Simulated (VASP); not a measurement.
# GdY3 (Pm-3m) in VASP: single point with LDA

Aim: the single point of GdY3 with LDA.

Program: VASP 6.6.1. These are calculated values, not measurements. Logs are shortened: lines on timing, memory, paths and dates and some standing lists are left out, and cuts for length are marked.

## (1) The structure

The structure is cubic, space group Pm-3m (No. 221). Conventional cell: a = 5.201 Å, b = 5.201 Å, c = 5.201 Å, α = 90.00°, β = 90.00°, γ = 90.00°. Around Y (site symmetry 4/mmm) lie 8 Y at 3.68 Å and 4 Gd at 3.68 Å. Around Gd (site symmetry m-3m) lie 12 Y at 3.68 Å.

The cell comes from a database or a generator and needn't be the stable form of this composition.

## (2) Single point, LDA, collinear spin, typed start

File INCAR:

```
SYSTEM = GdY3
ALGO = Normal
EDIFF = 1E-7
ENCUT = 520
GGA = CA
ISIF = 2
ISMEAR = -1
ISPIN = 2
LASPH = .TRUE.
LCHARG = .FALSE.
LMAXMIX = 6
LORBIT = 11
LREAL = .FALSE.
LWAVE = .FALSE.
MAGMOM = 0 0 0 4.9
NBANDS = 38
NELM = 150
PREC = Accurate
SIGMA = 0.1
```

File KPOINTS:

```
k-points
0
G
  5 5 5
  0 0 0
```

File POSCAR:

```
GdY3
1.0
    5.2009513150      0.0000000000      0.0000000000
    0.0000000000      5.2009513150      0.0000000000
    0.0000000000      0.0000000000      5.2009513150
Y Gd
3 1
Direct
    0.5000000000      0.0000000000      0.5000000000
    0.0000000000      0.5000000000      0.5000000000
    0.5000000000      0.5000000000      0.0000000000
    0.0000000000      0.0000000000      0.0000000000
```

Potentials or basis: VASP PAW PBE potentials, release 64 (Y_sv, Gd).

Run with:

```console
> cat potpaw_PBE.64/Y_sv/POTCAR potpaw_PBE.64/Gd/POTCAR > POTCAR
> mpirun -np 1 vasp_std > vasp.out
```

OUTCAR:

```text
SYSTEM = GdY3
   EDIFF = 1E-7
   ENCUT = 520
   GGA = CA
   ISIF = 2
   ISMEAR = -1
   ISPIN = 2
   LASPH = .TRUE.
   LORBIT = 11
   LREAL = .FALSE.
   NELM = 150
   PREC = Accurate

 ion  position               nearest neighbor table
   1  0.500  0.000  0.500-   2 3.68   3 3.68   4 3.68   3 3.68   4 3.68   2 3.68   3 3.68   3 3.68
                             2 3.68   4 3.68   4 3.68   2 3.68
   2  0.000  0.500  0.500-   1 3.68   3 3.68   4 3.68   3 3.68   4 3.68   1 3.68   4 3.68   4 3.68
                             1 3.68   3 3.68   3 3.68   1 3.68
   3  0.500  0.500  0.000-   1 3.68   2 3.68   4 3.68   1 3.68   2 3.68   1 3.68   4 3.68   1 3.68
                             2 3.68   4 3.68   2 3.68   4 3.68
   4  0.000  0.000  0.000-   1 3.68   2 3.68   3 3.68   1 3.68   2 3.68   2 3.68   3 3.68   2 3.68
                             1 3.68   3 3.68   1 3.68   3 3.68

  LATTYP: Found a simple cubic cell.
 ALAT       =     5.2009513150

  Lattice vectors:

 A1 = (   5.2009513150,   0.0000000000,   0.0000000000)
 A2 = (   0.0000000000,   5.2009513150,   0.0000000000)
 A3 = (   0.0000000000,   0.0000000000,   5.2009513150)

Analysis of symmetry for initial positions (statically):
=====================================================================
 Subroutine PRICEL returns:
 Original cell was already a primitive cell.

 Routine SETGRP: Setting up the symmetry group for a
 simple cubic supercell.

 Subroutine GETGRP returns: Found 48 space group operations
 (whereof 48 operations were pure point group operations)
 out of a pool of 48 trial point group operations.

The static configuration has the point symmetry O_h .

Analysis of symmetry for dynamics (positions and initial velocities):
=====================================================================
 Subroutine PRICEL returns:
 Original cell was already a primitive cell.

 Routine SETGRP: Setting up the symmetry group for a
 simple cubic supercell.

 Subroutine GETGRP returns: Found 48 space group operations
 (whereof 48 operations were pure point group operations)
 out of a pool of 48 trial point group operations.

The dynamic configuration has the point symmetry O_h .

Analysis of structural, dynamic, and magnetic symmetry:
=====================================================================
 Subroutine PRICEL returns:
 Original cell was already a primitive cell.

 Routine SETGRP: Setting up the symmetry group for a
 simple cubic supercell.

 Subroutine GETGRP returns: Found 48 space group operations
 (whereof 48 operations were pure point group operations)
 out of a pool of 48 trial point group operations.

The overall configuration has the point symmetry O_h .

 Subroutine INISYM returns: Found 48 space group operations
 (whereof 48 operations are pure point group operations),
 and found     1 'primitive' translations

----------------------------------------------------------------------------------------

                                     Primitive cell

  volume of cell :     140.6852

  direct lattice vectors                    reciprocal lattice vectors
     5.200951315  0.000000000  0.000000000     0.192272517  0.000000000  0.000000000
     0.000000000  5.200951315  0.000000000     0.000000000  0.192272517  0.000000000
     0.000000000  0.000000000  5.200951315     0.000000000  0.000000000  0.192272517

  length of vectors
     5.200951315  5.200951315  5.200951315     0.192272517  0.192272517  0.192272517

  position of ions in fractional coordinates (direct lattice)
     0.500000000  0.000000000  0.500000000
     0.000000000  0.500000000  0.500000000
     0.500000000  0.500000000  0.000000000
     0.000000000  0.000000000  0.000000000

  ion indices of the primitive-cell ions
   primitive index   ion index
                 1           1
                 2           2
                 3           3
                 4           4

----------------------------------------------------------------------------------------

 KPOINTS: k-points

Automatic generation of k-mesh.
 Grid dimensions read from file:
 generate k-points for:    5    5    5

 Generating k-lattice:

  Cartesian coordinates                     Fractional coordinates (reciprocal lattice)
     0.038454503  0.000000000  0.000000000     0.200000000  0.000000000  0.000000000
     0.000000000  0.038454503  0.000000000     0.000000000  0.200000000  0.000000000
     0.000000000  0.000000000  0.038454503     0.000000000  0.000000000  0.200000000

  Length of vectors
     0.038454503  0.038454503  0.038454503

  Shift w.r.t. Gamma in fractional coordinates (k-lattice)
     0.000000000  0.000000000  0.000000000

 Subroutine IBZKPT returns following result:
 ===========================================

 Found     10 irreducible k-points:

 Following reciprocal coordinates:
            Coordinates               Weight
  0.000000  0.000000  0.000000      1.000000
  0.200000  0.000000  0.000000      6.000000
  0.400000  0.000000  0.000000      6.000000
  0.200000  0.200000  0.000000     12.000000
  0.400000  0.200000  0.000000     24.000000
  0.400000  0.400000  0.000000     12.000000
  0.200000  0.200000  0.200000      8.000000
  0.400000  0.200000  0.200000     24.000000
  0.400000  0.400000  0.200000     24.000000
  0.400000  0.400000  0.400000      8.000000
   k-points           NKPTS =     10   k-points in BZ     NKDIM =     10   number of bands    NBANDS=     38
   number of dos      NEDOS =    301   number of ions     NIONS =      4
   total plane-waves  NPLWV =  64000
   dimension x,y,z NGX =    40 NGY =   40 NGZ =   40
   dimension x,y,z NGXF=    80 NGYF=   80 NGZF=   80
   ions per type =               3   1
   NGX,Y,Z   is equivalent  to a cutoff of  12.79, 12.79, 12.79 a.u.
   NGXF,Y,Z  is equivalent  to a cutoff of  25.57, 25.57, 25.57 a.u.
 SYSTEM =  GdY3
   PREC   = accura    normal or accurate (medium, high low for compatibility)
   ISTART =      0    job   : 0-new  1-cont  2-samecut
   ICHARG =      2    charge: 1-file 2-atom 10-const
   ISPIN  =      2    spin polarized calculation?
   LNONCOLLINEAR =      F non collinear calculations
   LSORBIT =      F    spin-orbit coupling
   LASPH  =      T    aspherical Exc in radial PAW
   ENCUT  =  520.0 eV  38.22 Ry    6.18 a.u.   9.67  9.67  9.67*2*pi/ulx,y,z
   NELM   =    150;   NELMIN=  2; NELMDL= -5     # of ELM steps
   EDIFF  = 0.1E-06   stopping-criterion for ELM
   LREAL  =      F    real-space projection
   EDIFFG = 0.1E-05   stopping-criterion for IOM
   NSW    =      0    number of steps for IOM
   IBRION =     -1    ionic relax: 0-MD 1-quasi-New 2-CG
   NFREE  =      0    steps in history (QN), initial steepest desc. (CG)
   ISIF   =      2    stress and relaxation
   ISYM   =      2    0-nonsym 1-usesym 2-fastsym
   POTIM  = 0.5000    time-step for ionic-motion
   TEBEG  =    0.0;   TEEND  =   0.0 temperature during run
   PSTRESS=    0.0 pullay stress
   NELECT =      51.0000    total number of electrons
   NUPDOWN=      -1.0000    fix difference up-down
   EMIN   =  10.00;   EMAX   =-10.00  energy-range for DOS
   EFERMI =   0.00;   METHOD = LEGACY
   ISMEAR =    -1;   SIGMA  =   0.10  broadening in eV -4-tet -1-fermi 0-gaus
   EFERMI_NEDOS =   21; number of points for ismear=-14 and -15
   IALGO  =     38    algorithm
   IMIX   =      4    mixing-type and parameters
     AMIX     =   0.40;   BMIX     =  1.00
     AMIX_MAG =   1.60;   BMIX_MAG =  1.00
  volume/ion in A,a.u.               =      35.17       237.35
  Fermi-wavevector in a.u.,A,eV,Ry     =   1.167299  2.205875 18.539120  1.362587
  Thomas-Fermi vector in A             =   2.303801
   LORBIT       =     11    0 simple, 1 ext, 2 COOP (PROOUT), +10 PAW based schemes
   GGA     = CA    functional components
   LHFCALC =     F    Hartree Fock is set to
   AEXX    =    0.0000 exact exchange contribution
   IVDW    =     0    specifies the selected vdW correction
   LEPSILON=     F    determine dielectric tensor
   LRPA    =     F    only Hartree local field effects (RPA)
 spin polarized calculation
  energy-cutoff  :      520.00
  volume of cell :      140.69
 maximum number of plane-waves:      3811
 NGX is ok and might be reduce to    40
   NGX = 19   NGY = 19   NGZ = 19

 number of electron      51.0000010 magnetization       7.2015225

 Free energy of the ion-electron system (eV)
  ---------------------------------------------------
  ext. energy  EPLUGINS =         0.00000000
  ---------------------------------------------------
  free energy    TOTEN  =       -32.25011888 eV

  energy without entropy =      -31.97263107  energy(sigma->0) =      -32.11137497

 E-fermi :   2.4619     XC(G=0):  -9.5237

 val. band max:        2.4600290136   @ k =   0.4000   0.4000   0.2000
 cond. band min:       2.4936646969   @ k =   0.4000   0.4000   0.0000
 fundamental gap:      0.0336356832
 Fermi energy:         2.4619263876

 spin component 1

 k-point     1 :       0.0000    0.0000    0.0000
  band No.  band energies     occupation
      1     -42.1777      1.00000
      2     -40.1570      1.00000
      3     -40.1100      1.00000
      4     -40.1100      1.00000
      5     -20.4163      1.00000
      6     -20.4163      1.00000
[... 29 lines left out ...]
     36       4.4232      0.00000
     37       5.9197      0.00000

 k-point     2 :       0.2000    0.0000    0.0000
  band No.  band energies     occupation
      1     -42.1776      1.00000
      2     -40.1532      1.00000
      3     -40.1140      1.00000
      4     -40.1100      1.00000
      5     -20.3943      1.00000
      6     -20.3943      1.00000
[... 29 lines left out ...]
     36       4.2370      0.00000
     37       5.4950      0.00000
[... 278 lines left out ...]
     36       4.2942      0.00000
     37       4.5243      0.00000

 k-point    10 :       0.4000    0.4000    0.4000
  band No.  band energies     occupation
      1     -42.1771      1.00000
      2     -40.1287      1.00000
      3     -40.1241      1.00000
      4     -40.1241      1.00000
      5     -20.4462      1.00000
      6     -20.4126      1.00000
[... 29 lines left out ...]
     36       3.9951      0.00000
     37       4.1009      0.00000
 Fermi energy:         2.4619263876

 spin component 2

 k-point     1 :       0.0000    0.0000    0.0000
  band No.  band energies     occupation
      1     -40.1619      1.00000
      2     -40.1132      1.00000
      3     -40.1132      1.00000
      4     -39.3094      1.00000
      5     -20.3958      1.00000
      6     -20.3958      1.00000
[... 29 lines left out ...]
     36       4.6270      0.00000
     37       6.0791      0.00000

 k-point     2 :       0.2000    0.0000    0.0000
  band No.  band energies     occupation
      1     -40.1576      1.00000
      2     -40.1172      1.00000
      3     -40.1132      1.00000
      4     -39.3096      1.00000
      5     -20.3783      1.00000
      6     -20.3783      1.00000
[... 29 lines left out ...]
     36       4.4384      0.00000
     37       5.6490      0.00000
[... 278 lines left out ...]
     36       4.4552      0.00000
     37       4.6003      0.00000

 k-point    10 :       0.4000    0.4000    0.4000
  band No.  band energies     occupation
      1     -40.1319      1.00000
      2     -40.1273      1.00000
      3     -40.1273      1.00000
      4     -39.3103      1.00000
      5     -20.4616      1.00000
      6     -20.3650      1.00000
[... 29 lines left out ...]
     36       4.1953      0.00000
     37       4.1953      0.00000
 [bands above 37 left out]

------------------------ aborting loop because EDIFF is reached ----------------------------------------

  FORCE on cell =-STRESS in cart. coord.  units (eV):
  Direction    XX          YY          ZZ          XY          YZ          ZX
  --------------------------------------------------------------------------------------
  -------------------------------------------------------------------------------------
  Total       -5.0640692     -5.0640692     -5.0640692     -0.0000000     -0.0000000      0.0000000
  in kB      -57.6715802    -57.6715802    -57.6715802     -0.0000000     -0.0000000      0.0000000
  external PRESSURE =     -57.6715802 kB  Pullay stress =       0.0000000 kB

 VOLUME and BASIS-vectors are now :
 -----------------------------------------------------------------------------
  energy-cutoff  :      520.00
  volume of cell :      140.69
      direct lattice vectors                 reciprocal lattice vectors
     5.200951315  0.000000000  0.000000000     0.192272517  0.000000000  0.000000000
     0.000000000  5.200951315  0.000000000     0.000000000  0.192272517  0.000000000
     0.000000000  0.000000000  5.200951315     0.000000000  0.000000000  0.192272517

 POSITION                                       TOTAL-FORCE (eV/Angst)
 -----------------------------------------------------------------------------------
      2.60048      0.00000      2.60048         0.000000      0.000000      0.000000
      0.00000      2.60048      2.60048         0.000000      0.000000      0.000000
      2.60048      2.60048      0.00000         0.000000      0.000000      0.000000
      0.00000      0.00000      0.00000         0.000000      0.000000      0.000000
 -----------------------------------------------------------------------------------
    total drift:                               -0.000000     -0.000000     -0.000000

  FREE ENERGIE OF THE ION-ELECTRON SYSTEM (eV)
  ---------------------------------------------------
  free  energy   TOTEN  =       -32.2501188792 eV

  energy  without entropy=      -31.9726310708  energy(sigma->0) =      -32.11137497

 total charge

# of ion       s       p       d       f       tot
--------------------------------------------------
    1        2.281   6.176   0.910   0.005   9.373
    2        2.281   6.176   0.910   0.005   9.373
    3        2.281   6.176   0.910   0.005   9.373
    4        2.064   5.529   0.525   7.067  15.186
--------------------------------------------------
tot          8.907  24.057   3.256   7.083  43.304

 magnetization (x)

# of ion       s       p       d       f       tot
--------------------------------------------------
    1       -0.004   0.009  -0.009   0.001  -0.003
    2       -0.004   0.009  -0.009   0.001  -0.003
    3       -0.004   0.009  -0.009   0.001  -0.003
    4        0.007  -0.052   0.147   6.713   6.815
--------------------------------------------------
tot         -0.006  -0.025   0.121   6.715   6.805
```

Wall time 3.8 min (1 thread of Intel Xeon Platinum 8488C (Sapphire Rapids), shared host); peak memory 0.28 GiB.

What came out:

| Item | Value |
| --- | --- |
| Free energy | -32.2501 eV |
| Pressure | -5.8 GPa |
| Band gap on the k mesh | none (metal or under the smearing width) |
| Net moment | 7.20 μB per cell |
| Site moments | Y -0.00; Gd +6.82 μB |
| Valence electrons inside the program's atomic spheres | Y 9.37; Gd 15.19 |

Levels at points of the mesh, in eV from the Fermi level:
Spin up:
```
           k point  band 26  band 27  band 28  band 29  band 30  band 31  band 32  band 33  band 34  band 35
(0.00, 0.00, 0.00)    -1.73    -1.58    -0.87    -0.87    -0.87     1.59     1.59     1.59     1.96     1.96
```
Spin down:
| k point | band 21 | band 22 | band 23 | band 24 | band 25 | band 26 |
| --- | --- | --- | --- | --- | --- | --- |
| (0.00, 0.00, 0.00) | -0.71 | -0.71 | -0.71 | 0.53 | 0.53 | 0.53 |

Caveat: the PAW data sets were made with another functional, which shifts forces and pressure a little; spin-orbit coupling is left out, which moves the levels of the heavy elements; without U or exact exchange the f levels are misplaced, which can shift volumes. The state reached can hang on the start; a lower one may exist.
